How much energy separates the valence and conduction bands of SnSe, a layered semiconductor whose band edges lie at different wave vectors? "Quasi-two-dimensional thermoelectricity in SnSe" (2018, arXiv:1802.08069) takes this indirect gap from the room-temperature reflectance of a freshly cleaved, unintentionally p-type Bridgman crystal. A straight line is fitted to the optical conductivity, assuming a two-dimensional indirect edge and neglecting the phonon energy.

The calculations, made with VASP, share one cell relaxed with PBE+D3(BJ), since dispersion helps to bind the layers. LDA and PBE should give gaps well below experiment, and r2SCAN should recover part of the deficit. TB-mBJ, a potential designed for gaps, should come closest at modest cost. Spin–orbit coupling is dearer, and is tested on PBE and TB-mBJ.

In the PBE run with `LSORBIT = .TRUE.`, the printed "fundamental gap" of 0.515 eV covers only the regular mesh. The last line includes the path through the symmetry points and gives 0.397 eV.

The input:

```
=== INCAR ===
SYSTEM = SnSe
PREC = Accurate ; ENCUT = 520
EDIFF = 1E-6 ; ISMEAR = 0
SIGMA = 0.03 ; LREAL = .FALSE.
LASPH = .TRUE. ; NELM = 80
ALGO = Normal ; ISIF = 2
LWAVE = .FALSE. ; LCHARG = .FALSE.
LNONCOLLINEAR = .TRUE. ; MAGMOM = 0 0 0 0 0 0 0 0 0 0 0 0 0 0 0 0 0 0 0 0 0 0 0 0
LORBIT = 11 ; LSORBIT = .TRUE.
GGA_COMPAT = .FALSE. ; GGA = PE
KPAR = 4
=== KPOINTS ===
regular mesh
0
G
  4 8 8
  0 0 0
=== KPOINTS_OPT ===
explicit points
258
Reciprocal
 0.0000000000  0.0000000000  0.0000000000 1
 0.0000000000  0.0357142857  0.0000000000 1
 0.0000000000  0.0714285714  0.0000000000 1
 0.0000000000  0.1071428571  0.0000000000 1
 0.0000000000  0.1428571429  0.0000000000 1
 0.0000000000  0.1785714286  0.0000000000 1
[...]
=== POSCAR ===
SnSe
1.0
   11.4864949695      0.0000000000      0.0000000000
    0.0000000000      4.1722137264     -0.0000000000
    0.0000000000     -0.0000000000      4.3796772184
  Sn              Se
     4     4
Direct
     0.1176302971571503    0.2500000000000000    0.0931652914666247
     0.3823697028428497    0.7500000000000000    0.5931652914666246
     0.6176302971571503    0.2500000000000000    0.4068347085333753
     0.8823697028428497    0.7500000000000000    0.9068347085333754
     0.3570262765108209    0.2500000000000000    0.0220175791814775
     0.1429737234891793    0.7500000000000000    0.5220175791814775
     0.8570262765108206    0.2500000000000000    0.4779824208185154
     0.6429737234891794    0.7500000000000000    0.9779824208185225
=== PAW datasets ===
Sn_d Se (PBE set)
[the cell comes from an earlier relaxation]
```

Command:

```
mpirun -np 4 vasp_ncl > vasp.out
```

Printed output ([...] marks what is left out):

```
--- OSZICAR ---
N       E                     dE             d eps       ncg     rms          rms(c)
[...]
DAV:  12    -0.330399763893E+02   -0.77898E-05   -0.45892E-05 19848   0.348E-02    0.127E-02
DAV:  13    -0.330399762283E+02    0.16100E-06   -0.84709E-06 13808   0.107E-02
   1 F= -.33039976E+02 E0= -.33039976E+02  d E =-.179851E-13  mag=    -0.0000     0.0000    -0.0000
--- OUTCAR ---
The static configuration has the point symmetry S_2 .
 Subroutine INISYM returns: Found  8 space group operations
[...]
 Fermi energy:         5.8060008978
[...]
 val. band max:        5.6630098102   @ k =   0.0000   0.0000   0.3750
 cond. band min:       6.1778318881   @ k =   0.0000   0.0000   0.0000
 fundamental gap:      0.5148220778
[...]
 magnetization (x)
# of ion       s       p       d       tot
    1        0.000   0.000   0.000   0.000
    2        0.000   0.000   0.000   0.000
    3        0.000   0.000   0.000   0.000
    4        0.000   0.000   0.000   0.000
    5        0.000   0.000   0.000   0.000
    6        0.000   0.000   0.000   0.000
    7        0.000   0.000   0.000   0.000
    8        0.000   0.000   0.000   0.000
tot          0.000   0.000   0.000   0.000
[...]
[levels in eV at the symmetry points, from vasprun.xml: the highest filled | the lowest empty]
  Γ     4.3529   4.3529   4.9474   4.9474   5.0985   5.0985  |   6.1781   6.1781   8.5767   8.5767
  R     4.0177   4.0177   4.0799   4.0799   4.0799   4.0799  |   8.0022   8.0022   8.0022   8.0022
  S     3.3017   3.3017   4.1243   4.1243   4.1243   4.1243  |   8.2252   8.2252   8.2252   8.2252
  T     5.1963   5.1963   5.4242   5.4242   5.4242   5.4242  |   6.7447   6.7447   6.7447   6.7447
  U     4.6907   4.6907   4.7573   4.7573   4.7573   4.7573  |   7.0007   7.0007   7.0007   7.0007
  X     4.6371   4.6371   4.9963   4.9963   4.9963   4.9963  |   6.5648   6.5648   6.5648   6.5648
  Y     4.8609   4.8609   5.3937   5.3937   5.3937   5.3937  |   6.7804   6.7804   6.7804   6.7804
  Z     3.7793   3.7793   5.0753   5.0753   5.0754   5.0754  |   8.1683   8.1683   8.1683   8.1683
  valence top 5.6946, conduction bottom 6.0917 over the mesh and all further points
```

The run used 27 min of wall time (1.7 h of CPU time) on 4 MPI ranks of Intel Xeon 6975P-C (Granite Rapids), shared host; peak memory 3.2 GiB.

TB-mBJ starts from PBE orbitals before `METAGGA = MBJ` takes over. Its conduction bottom lies only 1 meV below the level at Γ, so the two valleys are practically level.

Input:

```
=== INCAR.step1 ===
SYSTEM = SnSe
PREC = Accurate ; ENCUT = 520
EDIFF = 1E-5 ; ISMEAR = 0
SIGMA = 0.03 ; LREAL = .FALSE.
LASPH = .TRUE. ; NELM = 80
ALGO = Normal ; ISIF = 2
LWAVE = .TRUE. ; LCHARG = .FALSE.
KPAR = 4 ; GGA = PE
=== INCAR.step2 ===
SYSTEM = SnSe
PREC = Accurate ; ENCUT = 520
EDIFF = 1E-6 ; ISMEAR = 0
SIGMA = 0.03 ; LREAL = .FALSE.
LASPH = .TRUE. ; NELM = 80
ALGO = Normal ; ISIF = 2
LWAVE = .FALSE. ; LCHARG = .FALSE.
METAGGA = MBJ ; KPAR = 4
ISTART = 1
=== KPOINTS ===
regular mesh
0
G
  4 8 8
  0 0 0
=== KPOINTS_OPT (laid for the last step alone) ===
explicit points
258
Reciprocal
 0.0000000000  0.0000000000  0.0000000000 1
 0.0000000000  0.0357142857  0.0000000000 1
 0.0000000000  0.0714285714  0.0000000000 1
 0.0000000000  0.1071428571  0.0000000000 1
 0.0000000000  0.1428571429  0.0000000000 1
 0.0000000000  0.1785714286  0.0000000000 1
[...]
=== POSCAR ===
SnSe
1.0
   11.4864949695      0.0000000000      0.0000000000
    0.0000000000      4.1722137264     -0.0000000000
    0.0000000000     -0.0000000000      4.3796772184
  Sn              Se
     4     4
Direct
     0.1176302971571503    0.2500000000000000    0.0931652914666247
     0.3823697028428497    0.7500000000000000    0.5931652914666246
     0.6176302971571503    0.2500000000000000    0.4068347085333753
     0.8823697028428497    0.7500000000000000    0.9068347085333754
     0.3570262765108209    0.2500000000000000    0.0220175791814775
     0.1429737234891793    0.7500000000000000    0.5220175791814775
     0.8570262765108206    0.2500000000000000    0.4779824208185154
     0.6429737234891794    0.7500000000000000    0.9779824208185225
=== PAW datasets ===
Sn_d Se (PBE set)
[the cell comes from an earlier relaxation]
```

Run as:

```
cp INCAR.step1 INCAR
mpirun -np 4 vasp_std > vasp.out
cp INCAR.step2 INCAR
mpirun -np 4 vasp_std > vasp.out
```

Printed output ([...] marks what is left out):

```
--- OSZICAR ---
N       E                     dE             d eps       ncg     rms          rms(c)
N       E                     dE             d eps       ncg     rms          rms(c)
[...]
--- OUTCAR ---
The static configuration has the point symmetry S_2 .
 Subroutine INISYM returns: Found  8 space group operations
 Found     75 irreducible k-points:
[...]
 Fermi energy:         5.8062420933
[...]
 val. band max:        5.6290543446   @ k =   0.0000   0.0000   0.3750
 cond. band min:       6.4880033858   @ k =   0.0000   0.0000   0.0000
 fundamental gap:      0.8589490412
[...]
[levels in eV at the symmetry points, from vasprun.xml: the highest filled | the lowest empty]
  Γ     3.8573   4.3465   4.8933   5.0237  |   6.4880   8.9316   9.1336
  R     3.9883   3.9883   3.9883   3.9883  |   8.3244   8.3244   8.3244
  S     3.2890   3.2890   4.0874   4.0874  |   8.4946   8.4946   8.8404
  T     5.2043   5.2043   5.5187   5.5187  |   7.1053   7.1053   7.3580
  U     4.7921   4.7921   4.7921   4.7921  |   7.3523   7.3523   7.3523
  X     4.7377   4.7377   4.9978   4.9978  |   6.9413   6.9413   7.3499
  Y     5.0018   5.0018   5.5081   5.5081  |   7.1843   7.1843   7.3090
  Z     3.5883   3.5883   4.9944   4.9944  |   8.4337   8.4337   8.7893
  valence top 5.6578, conduction bottom 6.4871 over the mesh and all further points
```

The run used 8 min of wall time (30 min of CPU time) on 4 MPI ranks of Intel Xeon 6975P-C (Granite Rapids), shared host; peak memory 1.1 GiB.

PBE without spin–orbit coupling, on the same mesh and cell, isolates the effect of that coupling; again the last line counts.

Input file:

```
=== INCAR ===
SYSTEM = SnSe
PREC = Accurate ; ENCUT = 520
EDIFF = 1E-6 ; ISMEAR = 0
SIGMA = 0.03 ; LREAL = .FALSE.
LASPH = .TRUE. ; NELM = 80
ALGO = Normal ; ISIF = 2
LWAVE = .FALSE. ; LCHARG = .FALSE.
GGA = PE ; KPAR = 4
=== KPOINTS ===
regular mesh
0
G
  4 8 8
  0 0 0
=== KPOINTS_OPT ===
explicit points
258
Reciprocal
 0.0000000000  0.0000000000  0.0000000000 1
 0.0000000000  0.0357142857  0.0000000000 1
 0.0000000000  0.0714285714  0.0000000000 1
 0.0000000000  0.1071428571  0.0000000000 1
 0.0000000000  0.1428571429  0.0000000000 1
 0.0000000000  0.1785714286  0.0000000000 1
[...]
=== POSCAR ===
SnSe
1.0
   11.4864949695      0.0000000000      0.0000000000
    0.0000000000      4.1722137264     -0.0000000000
    0.0000000000     -0.0000000000      4.3796772184
  Sn              Se
     4     4
Direct
     0.1176302971571503    0.2500000000000000    0.0931652914666247
     0.3823697028428497    0.7500000000000000    0.5931652914666246
     0.6176302971571503    0.2500000000000000    0.4068347085333753
     0.8823697028428497    0.7500000000000000    0.9068347085333754
     0.3570262765108209    0.2500000000000000    0.0220175791814775
     0.1429737234891793    0.7500000000000000    0.5220175791814775
     0.8570262765108206    0.2500000000000000    0.4779824208185154
     0.6429737234891794    0.7500000000000000    0.9779824208185225
=== PAW datasets ===
Sn_d Se (PBE set)
[the cell comes from an earlier relaxation]
```

Run as:

```
mpirun -np 4 vasp_std > vasp.out
```

Output ([...] marks what is left out):

```
--- OSZICAR ---
N       E                     dE             d eps       ncg     rms          rms(c)
[...]
DAV:  12    -0.327824280573E+02    0.12856E-04   -0.39890E-05  9176   0.338E-02    0.735E-03
DAV:  13    -0.327824284736E+02   -0.41627E-06   -0.56749E-06  6680   0.920E-03
   1 F= -.32782428E+02 E0= -.32782428E+02  d E =-.307877E-17
--- OUTCAR ---
The static configuration has the point symmetry S_2 .
 Subroutine INISYM returns: Found  8 space group operations
 Found     75 irreducible k-points:
[...]
 Fermi energy:         5.8192080564
[...]
 val. band max:        5.6511249114   @ k =   0.0000   0.0000   0.3750
 cond. band min:       6.1949437587   @ k =   0.0000   0.0000   0.0000
 fundamental gap:      0.5438188473
[...]
[levels in eV at the symmetry points, from vasprun.xml: the highest filled | the lowest empty]
  Γ     4.0279   4.3437   4.9353   5.0758  |   6.1949   8.6176   8.7955
  R     4.0507   4.0507   4.0507   4.0507  |   8.0495   8.0495   8.0495
  S     3.2982   3.2982   4.1232   4.1232  |   8.2560   8.2560   8.6582
  T     5.1956   5.1956   5.4238   5.4238  |   6.8011   6.8011   7.1441
  U     4.7276   4.7276   4.7276   4.7276  |   7.0663   7.0663   7.0663
  X     4.6499   4.6499   4.9934   4.9934  |   6.5936   6.5936   7.0404
  Y     4.8663   4.8663   5.3924   5.3924  |   6.8716   6.8716   7.0877
  Z     3.7326   3.7326   5.0608   5.0608  |   8.2083   8.2083   8.4304
  valence top 5.6817, conduction bottom 6.1116 over the mesh and all further points
```

The run used 4.4 min of wall time (18 min of CPU time) on 4 MPI ranks of Intel Xeon 6975P-C (Granite Rapids), shared host; peak memory 1 GiB.

The valence top lies between Γ and Z at every level, but r2SCAN moves the conduction bottom to Γ. No effective masses were read at edges away from symmetry points.

| quantity | level | computed | CPU time in min (processor) |
| --- | --- | --- | --- |
| Indirect gap (optical) (eV) | LDA at the PBE+D3(BJ) cell | 0.36 | 18 (Xeon 6975P) |
|  | PBE at the PBE+D3(BJ) cell | 0.43 | 18 (Xeon 6975P) |
|  | PBE+SOC at the PBE+D3(BJ) cell | 0.40 | 100 (Xeon 6975P) |
|  | r2SCAN at the PBE+D3(BJ) cell | 0.71 | 64 (Xeon 6975P) |
|  | TB-mBJ at the PBE+D3(BJ) cell | 0.83 | 30 (Xeon 6975P) |
|  | TB-mBJ+SOC at the PBE+D3(BJ) cell | 0.79 | 210 (Xeon 6975P) |

Spin–orbit coupling removes only 0.03–0.04 eV; the choice of functional matters far more. I start from TB-mBJ+SOC, 0.79 eV. Room-temperature vibrations typically take away roughly 0.05–0.15 eV. The cell probably errs the other way: its in-plane axes, 4.17 and 4.38 Å, are more nearly equal than the usual 4.15 and 4.44 Å (recalled), which should narrow the gap. Exciton binding, a few meV under such strong screening, is negligible.

My estimate for the measured indirect gap is **0.75 ± 0.15 eV**, the error bar covering mainly the functional and the fit's assumed edge shape.

The paper's reading of its room-temperature optical conductivity is this:

| quantity, as the paper describes it | measured | unit | conditions | method | source |
| --- | --- | --- | --- | --- | --- |
| gap: indirect optical gap from linear fit of optical conductivity (2D indirect-gap form, phonon energy neglected) | 0.80 | eV | room temperature | optical reflectance, Kramers-Kronig | this paper |

The estimate of 0.75 ± 0.15 eV holds, 0.05 eV too low. The individual levels range from near agreement to less than half the measured gap:

| computed − measured | unit | LDA at the PBE+D3(BJ) cell | PBE at the PBE+D3(BJ) cell | PBE+SOC at the PBE+D3(BJ) cell | r2SCAN at the PBE+D3(BJ) cell | TB-mBJ at the PBE+D3(BJ) cell | TB-mBJ+SOC at the PBE+D3(BJ) cell |
| --- | --- | --- | --- | --- | --- | --- | --- |
| Indirect gap (optical) | eV | −0.44 (−55.4 %) | −0.37 (−46.3 %) | −0.40 (−50.4 %) | −0.093 (−11.6 %) | +0.029 (+3.7 %) | −0.006 (−0.7 %) |

LDA finds less than half the gap and PBE just over half. Vibrations would widen their shortfall, while the too symmetric cell probably accounts for a sizeable part of it but not for most, so the familiar underestimate by these functionals is likely the main cause. The paper's own calculation, PBE at the experimental cell, likewise adds G₀W₀ corrections to reproduce the gap.

TB-mBJ+SOC lands within 0.01 eV, closer than the comparison can justify. Allowing for vibrations would put it roughly 0.05–0.15 eV too low; correcting the in-plane axes could recover much or all of that. Between the two stages of the relaxation the longer axis grew by 0.01 Å and the PBE gap on the mesh by 0.02 eV, and some 0.06 Å remain. So long an extrapolation is conjecture, the more so as the mesh gap of the final cell ends at Γ, not in the valley between Γ and Y that sets PBE's smallest gap. r2SCAN falls 0.09 eV short before spin–orbit coupling; that coupling, not run here for r2SCAN, and vibrations would both be expected to widen its miss, while a corrected cell should narrow it. r2SCAN and TB-mBJ lie only 0.12 eV apart, about the size of either unsettled correction, so which of them is nearer is known only for this cell and static nuclei.

The measured value has some play of its own, and the paper gives no error for it. Some conductivity remains below the gap, which the authors attribute to impurity transitions; such a background can shift the intercept of the fitted line. Neglecting the absorbed phonon makes it at most 0.02 eV too low. The assumed two-dimensional edge matters more: a three-dimensional indirect edge rises quadratically, and a straight line through it would meet the axis above the true gap. Moreover, the smallest direct gap lies only 0.04–0.11 eV above the indirect one at every level, so direct transitions may enter the fitted range.

The paper finds its gap in good agreement with earlier work, yet also cites 0.86–0.94 eV from other bulk measurements. Against that range every level here is too low, TB-mBJ+SOC by 0.07–0.15 eV. Running it at a measured room-temperature cell would show how much of this comes from geometry.

2 further measured values of the paper are not compared: no like quantity was computed, the conditions lie outside the computed range, the units could not be converted, or the value follows from others.
